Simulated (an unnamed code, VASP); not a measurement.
**MgAu: VASP beside the unnamed code**

Aim: how closely do two programs agree when they are given the same cell, functional and k mesh? The cell is taken from a series of VASP runs on this material, whose earlier steps may have relaxed, scaled or displaced it; both programs get it as it stands.

Program: the unnamed code. Level of theory: plane waves, with VASP 6.6.1 beside it; relaxation of cell and atoms at PBE. Results are calculated unless marked as measured.

### Step 1. The starting structure

The structure is cubic, space group Pm-3m (No. 221). Conventional cell: a = 3.291 Å, b = 3.291 Å, c = 3.291 Å, α = 90.00°, β = 90.00°, γ = 90.00°. Nearest to Au lie 8 Mg at 2.85 Å. Nearest to Mg lie 8 Au at 2.85 Å. Farther neighbours are not listed.

### Step 2. VASP: relaxation of cell and atoms, PBE

The relaxed volume is the usual yardstick between codes: its relative difference is about their pressure difference at one cell divided by the bulk modulus.

Lines of VASP's logs that name or quote its potential files are left out.

INCAR reads:

```
SYSTEM = MgAu
PREC = Accurate
ENCUT = 450
EDIFF = 1E-06
NELM = 100
ISMEAR = 1
SIGMA = 0.15
LREAL = .FALSE.
ALGO = Normal
GGA = PE
NBANDS = 12
LASPH = .TRUE.
LORBIT = 11
LWAVE = .FALSE.
LCHARG = .FALSE.
KPAR = 4
IBRION = 2
NSW = 50
ISIF = 3
EDIFFG = -0.006
```

POSCAR reads:

```
MgAu
1.0
    3.2912694254      0.0000000000      0.0000000000
    0.0000000000      3.2912694254      0.0000000000
    0.0000000000      0.0000000000      3.2912694254
Au Mg
1 1
Direct
    0.0000000000      0.0000000000      0.0000000000
    0.5000000000      0.5000000000      0.5000000000
```

KPOINTS reads:

```
Automatic mesh
0
Gamma
14 14 14
0 0 0
```

The projector-augmented-wave data sets are Au and Mg (PBE family, release 64).

Run with:

```sh
$ mpirun -np 4 vasp_std
```

Numbers of over 12 decimals in the logs are rounded to 6 here.

What it wrote:

```text
[banner, memory and clock lines left out]
running    4 mpi-ranks, on    1 nodes
 distrk:  each k-point on    1 cores,    4 groups
 distr:  one band on    1 cores,    1 groups

 POSCAR found type information on POSCAR AuMg
 POSCAR found :  2 types and       2 ions
 LDA part: xc-table for (Slater+PW92), standard interpolation
 POSCAR, INCAR and KPOINTS ok, starting setup
 FFT: planning ... GRIDC
 FFT: planning ... GRID_SOFT
 FFT: planning ... GRID
 WAVECAR not read
 entering main loop
       N       E                     dE             d eps       ncg     rms          rms(c)
DAV:   1     0.420377827570E+02    0.42038E+02   -0.52959E+03  3160   0.794E+02
DAV:   2    -0.569541864271E+01   -0.47733E+02   -0.44163E+02  3220   0.162E+02
DAV:   3    -0.649335983890E+01   -0.79794E+00   -0.79552E+00  3476   0.199E+01
DAV:   4    -0.649624621981E+01   -0.28864E-02   -0.28862E-02  3120   0.145E+00
DAV:   5    -0.649627266127E+01   -0.26441E-04   -0.26442E-04  3484   0.146E-01    0.532E+00
DAV:   6    -0.599340134376E+01    0.50287E+00   -0.24071E+00  3056   0.132E+01    0.274E+00
DAV:   7    -0.597199705560E+01    0.21404E-01   -0.22188E-02  3116   0.146E+00    0.153E+00
DAV:   8    -0.595974454953E+01    0.12253E-01   -0.70748E-03  3192   0.651E-01    0.997E-02
DAV:   9    -0.595974041603E+01    0.41335E-05   -0.16825E-04  3296   0.104E-01    0.483E-02
DAV:  10    -0.595974334802E+01   -0.29320E-05   -0.81745E-06  3252   0.304E-02    0.383E-03
DAV:  11    -0.595974325670E+01    0.91320E-07   -0.67130E-08  1904   0.224E-03
   1 F= -.59597433E+01 E0= -.59593848E+01  d E =-.595974E+01
 curvature:   0.00 expect dE= 0.000E+00 dE for cont linesearch  0.000E+00
 trial: gam= 0.00000 g(F)=  0.000E+00 g(S)=  0.252E-02 ort = 0.000E+00 (trialstep = 0.100E+01)
 search vector abs. value=  0.252E-02
 bond charge predicted
       N       E                     dE             d eps       ncg     rms          rms(c)
DAV:   1    -0.599105844865E+01   -0.31315E-01   -0.47025E-01  2972   0.663E+00    0.116E+00
DAV:   2    -0.596091646778E+01    0.30142E-01   -0.12821E-01  2972   0.317E+00    0.370E-01
DAV:   3    -0.596066393538E+01    0.25253E-03   -0.79290E-04  3008   0.246E-01    0.232E-01
DAV:   4    -0.596053172493E+01    0.13221E-03   -0.31308E-04  3068   0.824E-02    0.141E-02
DAV:   5    -0.596053220048E+01   -0.47554E-06   -0.93024E-06  3248   0.241E-02
   2 F= -.59605322E+01 E0= -.59601763E+01  d E =-.788944E-03
 trial-energy change:   -0.000789  1 .order   -0.000902   -0.002524    0.000721
 step:   0.7375(harm=  0.7779)  dis= 0.00000  next Energy=    -5.960629 (dE=-0.886E-03)
 bond charge predicted
       N       E                     dE             d eps       ncg     rms          rms(c)
DAV:   1    -0.596276402268E+01   -0.22323E-02   -0.32475E-02  2988   0.174E+00    0.297E-01
DAV:   2    -0.596067303135E+01    0.20910E-02   -0.92804E-03  2980   0.847E-01    0.899E-02
DAV:   3    -0.596065817751E+01    0.14854E-04   -0.54199E-05  2996   0.663E-02    0.542E-02
DAV:   4    -0.596065347241E+01    0.47051E-05   -0.21640E-05  3076   0.216E-02    0.368E-03
DAV:   5    -0.596065362203E+01   -0.14962E-06   -0.55103E-07  1960   0.586E-03
   3 F= -.59606536E+01 E0= -.59602970E+01  d E =-.910365E-03
 curvature:  -0.38 expect dE=-0.460E-06 dE for cont linesearch -0.460E-06
 trial: gam= 0.00000 g(F)=  0.161E-64 g(S)=  0.122E-05 ort =-0.556E-04 (trialstep = 0.947E+00)
 search vector abs. value=  0.122E-05
 reached required accuracy - stopping structural energy minimisation
```

From OUTCAR (step 2):

```text
ion  position               nearest neighbor table
   1  0.000  0.000  0.000-   2 2.85   2 2.85   2 2.85   2 2.85   2 2.85   2 2.85   2 2.85   2 2.85

  LATTYP: Found a simple cubic cell.
 ALAT       =     3.2912694254

 Subroutine GETGRP returns: Found 48 space group operations
 (whereof 48 operations were pure point group operations)

The static configuration has the point symmetry O_h .

 Found    120 irreducible k-points:

   k-points           NKPTS =    120   k-points in BZ     NKDIM =    120   number of bands    NBANDS=     12

   dimension x,y,z NGX =    24 NGY =   24 NGZ =   24
   dimension x,y,z NGXF=    48 NGYF=   48 NGZF=   48

   ENCUT  =  450.0 eV  33.07 Ry    5.75 a.u.   5.69  5.69  5.69*2*pi/ulx,y,z

   NELECT =      13.0000    total number of electrons

 k-points in reciprocal lattice and weights: Automatic mesh
   0.00000000  0.00000000  0.00000000       0.000
   0.07142857  0.00000000  0.00000000       0.002
   0.14285714  0.00000000  0.00000000       0.002
   0.21428571  0.00000000  0.00000000       0.002
   0.28571429  0.00000000  0.00000000       0.002
   0.35714286  0.00000000  0.00000000       0.002
   0.42857143  0.00000000  0.00000000       0.002
   0.50000000  0.00000000  0.00000000       0.001
   0.07142857  0.07142857  0.00000000       0.004
[...]
0.50000000  0.50000000  0.42857143       0.002
   0.50000000  0.50000000  0.50000000       0.000

 average (electrostatic) potential at core
       1 -67.6723       2 -35.2523

 E-fermi :   6.4771

 k-point     1 :       0.0000    0.0000    0.0000
  band No.  band energies     occupation
    ...
      2       0.8747      2.00000
      3       0.8747      2.00000
      4       2.5101      2.00000
      5       2.5101      2.00000
      6       2.5101      2.00000
      7      11.7810      0.00000
      8      11.7810      0.00000
      9      11.7810      0.00000
     10      15.2140      0.00000
     11      15.2140      0.00000
    ...

 k-point     2 :       0.0714    0.0000    0.0000
  band No.  band energies     occupation
    ...
      2       0.8872      2.00000
      3       0.9112      2.00000
      4       2.4739      2.00000
      5       2.4739      2.00000
      6       2.5141      2.00000
      7      11.0467      0.00000
      8      11.8896      0.00000
      9      11.8896      0.00000
     10      15.1500      0.00000
     11      15.5603      0.00000
    ...

 k-point     3 :       0.1429    0.0000    0.0000
  band No.  band energies     occupation
    ...
      2       0.9226      2.00000
      3       1.0182      2.00000
      4       2.3749      2.00000
      5       2.3749      2.00000
      6       2.5254      2.00000
      7       9.6475      0.00000
      8      12.2034      0.00000
      9      12.2034      0.00000
     10      14.9711      0.00000
     11      15.8250      0.00000
    ...

  Total       -0.0041103     -0.0041103     -0.0041103     -0.0000000      0.0000000     -0.0000000
  in kB       -0.1828821     -0.1828821     -0.1828821     -0.0000000      0.0000000     -0.0000000
  external PRESSURE =      -0.1828821 kB  Pullay stress =       0.0000000 kB

  energy-cutoff  :      450.00
  volume of cell :       36.01
      direct lattice vectors                 reciprocal lattice vectors
     3.302204847 -0.000000000 -0.000000000     0.302827973 -0.000000000  0.000000000
     0.000000000  3.302204847  0.000000000     0.000000000  0.302827973 -0.000000000
    -0.000000000  0.000000000  3.302204847     0.000000000 -0.000000000  0.302827973

 POSITION                                       TOTAL-FORCE (eV/Angst)
 -----------------------------------------------------------------------------------
      0.00000      0.00000      0.00000        -0.000000      0.000000      0.000000
      1.65110      1.65110      1.65110         0.000000     -0.000000     -0.000000
 -----------------------------------------------------------------------------------
    total drift:                               -0.000000      0.000000      0.000000

  FREE ENERGIE OF THE ION-ELECTRON SYSTEM (eV)
  ---------------------------------------------------
  free  energy   TOTEN  =        -5.9606536220 eV

  energy  without entropy=       -5.9595839042  energy(sigma->0) =       -5.96029705

 reached required accuracy - stopping structural energy minimisation

 total charge
# of ion       s       p       d       tot
------------------------------------------
    1        0.693   0.326   8.688   9.708
    2        0.175   0.143   0.029   0.348
--------------------------------------------------
tot          0.869   0.469   8.717  10.055

[... 3 further parts left out ...]
```

### Step 3. The unnamed code: relaxation of cell and atoms, PBE

The unnamed code runs on its default PAW (the set named soft_2) files.

The same cell, functional, mesh and smearing now go to the unnamed code, which takes its cutoff from its data sets.

input.yaml reads:

```yaml
crystal:
  lattice:
    - [3.2912694254, 0.0, 0.0]
    - [0.0, 3.2912694254, 0.0]
    - [0.0, 0.0, 3.2912694254]
  atoms:
    - { symbol: Au, position: [0.0, 0.0, 0.0] }
    - { symbol: Mg, position: [0.5, 0.5, 0.5] }
hamiltonian:
  xc: pbe
  pseudopotentials: { kind: paw }
kpoints:
  mp_grid: { grid: [14, 14, 14] }
scf:
  occupations: { method: methfessel_paxton, width: 0.15 }
relax:
  f_tol: 0.01
  max_steps: 60
  cell: { stress_tol: 0.05 }
output:
  forces: true
  stress: true
  write_density: true
  write_potential: true
  elf: true
  volumetric_format: npy
```

Run with:

```sh
$ dft run input.yaml --threads 4 --pin off --max-ram 9216MiB --backend cpu --events-out ev --progress --plain --runs-dir out
```

What it wrote:

```text
Engine: dft, aarch64-unknown-linux-gnu
Pseudopotentials: kind: paw
Pseudopotential: Au, paw, valence charge 19, recommended cutoff 420 eV (normal), Au.paw
Pseudopotential: Mg, paw, valence charge 10, recommended cutoff 420 eV (normal), Mg.paw
Functional definition: PBE
  parameter kappa = 0.804
  parameter beta = 0.066725
  exchange = pbe_x(kappa = kappa, mu = beta*pi^2/3)
  correlation = pbe_c(beta = beta)
Crystal: 2 atoms, lattice volume = 35.653 Å³
Basis set: ecut = 420 eV, 739 PW (Γ), exchange–correlation on 48×48×48 points (8 copies of the dense FFT grid, shifted against one another)
Bands: 19, of which v1, the nominal top of the filled ones, is band 15 counted from 1 (14 counted from 0)
Symmetry: 48 space group operations
Space group: Pm-3m (ITA 221), of the structure as read, at distance tolerance 3.3e-5 Å
k-points: 120 of 2744
Non-local potential: Au, projectors of the file, l = 0: 3, l = 1: 2, l = 2: 2, l = 3: 1
Non-local potential: Mg, projectors of the file, l = 0: 3, l = 1: 2, l = 2: 1
PAW form: soft (Blöchl's): semilocal exchange-correlation on the pseudo side does not see the compensation charge
PAW one-centre angular grid: Au, 590 points (default); XC on 64 Gauss nodes
PAW one-centre angular grid: Mg, 110 points (default); XC on 64 Gauss nodes
Initial density: superposition of atomic densities (neutral atoms: chi_scale 0, normalization atom), corrected by the library's trained network
Initial wavefunctions: pseudopotential atomic-orbital guess
Functional: x = pbe(κ = 0.804, μ = 0.219515), c = pbe(β = 0.066725)
SCF iter   1: F=—  HF=-15074.349083 eV  |F-HF|=—  |Δ(HF+E_count)|=         —  Δρ=1.17e-3  dr2=6.58e-4  ethr=1.77e-3  ⟨swp⟩=4.9  Hψ=9451  notcnv=0
preconditioner: auto → none  [metal: Δε(μ)=0.012 eV  Ē_g=10.704 eV  σ=0.150 eV  W_gap=0.07  n_scr=6 (ndim 8)  ℏωp=22.4 eV  f_vac=0.000  D(μ)=0.68/eV (n_scr^D=0)  sad-step TF]
SCF iter   2: F=—  HF=-15074.350109 eV  |F-HF|=—  |Δ(HF+E_count)|=   1.03e-3  S|Δr|=    0.00e0  Δρ=7.46e-4  dr2=2.94e-4  ethr=2.27e-6  ⟨swp⟩=2.3  Hψ=4383  notcnv=0
SCF iter   3: F=—  HF=-15074.350062 eV  |F-HF|=—  |Δ(HF+E_count)|=   4.71e-5  S|Δr|=    0.00e0  Δρ=1.23e-4  dr2=7.86e-6  ethr=1.01e-6  ⟨swp⟩=2.0  Hψ=2619  notcnv=0
SCF iter   4: F=—  HF=-15074.350023 eV  |F-HF|=—  |Δ(HF+E_count)|=   3.92e-5  S|Δr|=    0.00e0  Δρ=5.40e-5  dr2=1.11e-6  ethr=2.71e-8  ⟨swp⟩=2.0  Hψ=3370  notcnv=0
SCF iter   5: F=—  HF=-15074.350023 eV  |F-HF|=—  |Δ(HF+E_count)|=   3.21e-8  S|Δr|=    0.00e0  Δρ=3.78e-5  dr2=5.40e-7  ethr=3.81e-9  ⟨swp⟩=2.1  Hψ=3704  notcnv=0
SCF iter   6: F=-15074.350023 eV  HF=-15074.350023 eV  |F-HF|=5.89e-8  |Δ(HF+E_count)|=   1.57e-7  S|Δr|=    0.00e0  Δρ=1.35e-5  dr2=6.58e-8  ethr=3.45e-10  ⟨swp⟩=6.3  Hψ=13196  notcnv=0
SCF 1 converged in 6 iterations: F = -15074.350023 eV  dr2 = 6.58e-8
  greatest PAW one-centre occupation: 1.000 electrons in one spin orbital (limit 2), on the Au atom at site 0 (counted from 0), in its partial waves of l = 0
relax step   1: F+E_penalty+E_count = -15074.35002250 eV  Δ(F+E_penalty+E_count) = +0.000e0 eV  max|allowed force component| = 9.861e-30 eV/Å  Δτ_max = 0.0000 Å  P = +1.101 GPa  Ω = 35.653 Å³  (6 SCF iters, dr2 threshold 1.00e-7 eV, accepted)
[...]
relax step   2: F+E_penalty+E_count = -15074.35059165 eV  Δ(F+E_penalty+E_count) = -5.692e-4 eV  max|allowed force component| = 7.396e-30 eV/Å  Δτ_max = 0.0000 Å  P = -0.771 GPa  Ω = 36.469 Å³  energy of the carried Pulay correction = -1.673e-4 eV  (5 SCF iters, dr2 threshold 2.00e-7 eV, accepted)
[...]
relax step   3: F+E_penalty+E_count = -15074.35150950 eV  Δ(F+E_penalty+E_count) = -9.179e-4 eV  max|allowed force component| = 2.840e-29 eV/Å  Δτ_max = 0.0000 Å  P = -0.019 GPa  Ω = 36.128 Å³  energy of the carried Pulay correction = -9.793e-5 eV  (5 SCF iters, dr2 threshold 2.00e-7 eV, accepted)
[...]
relax step   4: F+E_penalty+E_count = -15074.35161253 eV  Δ(F+E_penalty+E_count) = -1.030e-4 eV  max|allowed force component| = 1.052e-29 eV/Å  Δτ_max = 0.0000 Å  P = -0.021 GPa  Ω = 36.128 Å³  stress off target by 2.11e-2 GPa  SCF on the basis re-selected at this cell (its energy is not comparable with the rows above)  (5 SCF iters)
basis re-selected at this cell: Δ(F+E_penalty+E_count) = -1.030e-4 eV, ΔP = -0.002 GPa vs the last step (what re-selecting the basis moved, of the pressure what is left beyond the Pulay correction that the steps carried, after the strain that the cell walked since its last selection, with what the two solves' SCF thresholds leave and, on support functions, any second-order correction that the steps lacked; it is no m [...]
SCF converged after 5 iterations
Stability not checked: this state was not tested for a lower state beside it, because cold or Methfessel-Paxton smearing, or corrected tetrahedra, fill the levels in a way that the test cannot read (fill_not_monotonic; see scf.lower_state_search)
Free energy (F): -15074.351613 eV
Harris-Foulkes:  -15074.351613 eV  (|F-HF|=8.37e-11)
Internal energy: -15074.350553 eV  (E = F + TS)
E sigma→0 (E₀):  -15074.351348 eV
Entropy (-TS):   -0.001059 eV (-0.530 meV/atom)
Fermi energy:    13.621551 eV
--- Per-component energies (eV) ---
  E_band       = -626.955576
  E_kinetic    = 681.128509
  E_local      = -3535.419542  (includes V_loc(G=0)·N_el)
  E_nonlocal   = 167.085070
  E_hartree    = 1381.489110
  E_xc         = -258.105029
  E_vxc        = -314.070346  (∫ρ·V_xc dr)
  E_paw        = -9998.160781  (= ΣΔE_a)
  E_vpaw       = -388.658969  (= ΣTr[D̂ρ^β])
  E_aug_tail   = 0.001402  (compensation charges beyond the density's cutoff)
  E_ewald      = -3512.369293
  E_smearing   = -0.001059  (= −TS)
  E_closure    = 0.000000  (closes the sum)
  Σ components = -15074.351613   (vs F -15074.351613, Δ=0.00e0)
--- Forces (eV/Å), atoms counted from 1 ---
  atom   1  Au    -0.00000000     0.00000000    -0.00000000
  atom   2  Mg     0.00000000     0.00000000     0.00000000
  max |Σ_I F_I| component: 2.10e-29 eV/Å
--- Stress (GPa, compression-positive) ---
       -0.021093       0.000000       0.000000
        0.000000      -0.021093      -0.000000
        0.000000      -0.000000      -0.021093
  P = ⅓ Tr σ = -0.0211 GPa (-0.211 kbar)
--- Band table (eV; the first three rows and the last of 120) ---
  k-point 0: bands = [... 11 lower, 9.6706, 9.6706, 9.6706, 18.9127, 18.9127, 18.9127, 22.3328, 22.3328]
  k-point 1: bands = [... 11 lower, 9.6344, 9.6344, 9.6746, 18.1794, 19.0212, 19.0212, 22.2694, 22.6771]
  k-point 2: bands = [... 11 lower, 9.5357, 9.5357, 9.6859, 16.7832, 19.3346, 19.3346, 22.0923, 22.9398]
  k-point 119: bands = [... 11 lower, 10.3894, 10.3894, 15.6355, 15.6355, 15.6355, 15.9688, 18.2008, 19.4426]
--- Relaxed structure (3 steps of the walk, 3 accepted, 1 SCFs on fresh bases) ---
  F+E_penalty+E_count = -15074.35161253 eV   max|allowed force component| = 1.052e-29 eV/Å   (the final SCF, on the basis selected at the relaxed cell)
  cell:  # Å, volume = 36.1285 Å³
    - [3.305851, 0, 0]
    - [0, 3.305851, 0]
    - [0, 0, 3.305851]
  atoms:
    - { symbol: Au, position: [0, 0, 0] }
    - { symbol: Mg, position: [0.500000, 0.500000, 0.500000] }
```

Wall time 4.8 s (4 threads of Arm Neoverse V1, shared host); peak memory 0.39 GiB.

### Step 4. Differences

Known differences besides the potentials themselves: both relaxations stop at a tolerance, which leaves soft axes loose, and VASP keeps its plane-wave basis; the data sets hold 29 valence electrons in the unnamed code (default PAW (the set named soft_2) files) and 13 in VASP; the cutoff is 420 eV in the unnamed code and 450 eV in VASP; the unnamed code adds a Pulay correction to the stress that steers its cell, VASP none. Total energies have different zeros and are not compared.

The two programs side by side:

| quantity | unnamed code | VASP | difference |
| --- | --- | --- | --- |
| volume (Å³) | 36.13 | 36.01 | +0.33 % |
| edge a after relaxation, in the typed setting (Å) | 3.306 | 3.302 | +0.11 % |

The walks stopped with -0.02 GPa left in the unnamed code and -0.02 GPa in VASP; each walk ends within a tolerance, so the volume difference is uncertain by about these residues over the bulk modulus, most in soft cells.

### Step 5. Results

| Quantity | Value |
| --- | --- |
| difference in volume (relaxation of cell and atoms, PBE) | 0.33 % |

What this shows: The difference in volume is 0.33 % (relaxation of cell and atoms, PBE), within the 1.2 % picked in this series as the mark of a large difference, as far as the stopping tolerances let one tell. How closely two codes agree says nothing of how well the functional describes the real material.

[Lines on the potential files, build, host, timing and source positions are cut from VASP's logs without a mark.]

[Logs are printed without paths, hosts, clocks, repeated set-up lines and the standing remarks that a program may print on its own settings, such as how far it seeks lower states.]

[Hosts, paths, dates, database ids (printed as entryN), source tags and the programs' standing remarks are cut or masked in the printed files.]
